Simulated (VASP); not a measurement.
## ZrIn3: single point with PBE

The system is ZrIn3.

```
In Zr
1.0
    -2.13152    2.13152    4.93511
     2.13152   -2.13152    4.93511
     2.13152    2.13152   -4.93511
In Zr
3 1
Direct
  0.50000 0.50000 0.00000
  0.75000 0.25000 0.50000
  0.25000 0.75000 0.50000
  0.00000 0.00000 0.00000
```

The cell comes from a database or a generator and needn't be the stable form of this composition.

```yaml
Program: VASP 6.6.1
Task: single point
Functional: PBE
Potentials_or_basis: VASP PAW PBE potentials, release 64 (In, Zr_sv)
Cutoff: 900 eV
k_mesh: 9 × 9 × 9
Occupations: gaussian, width 0.05 eV
Spin: no spin polarisation
Further_INCAR_settings: ADDGRID = False; ALGO = Normal; EDIFF = 1e-08
```

```yaml
Pressure: 2.0 GPa
Band_gap_on_the_k_mesh: none (metal or under the smearing width)
```

Levels at points of the mesh, in eV from the Fermi level:
| k point | band 6 | band 7 | band 8 | band 9 | band 10 | band 11 | band 12 | band 13 | band 14 |
| --- | --- | --- | --- | --- | --- | --- | --- | --- | --- |
| (0.00, 0.00, 0.00) | -3.68 | -2.57 | -1.19 | -1.19 | -1.14 | 0.08 | 1.41 | 1.96 | 1.96 |

Wall time 4.8 min on 1 thread of Intel(R) Xeon(R) Platinum 8488C (Sapphire Rapids), with other jobs on the host, peak memory 0.66 GiB.
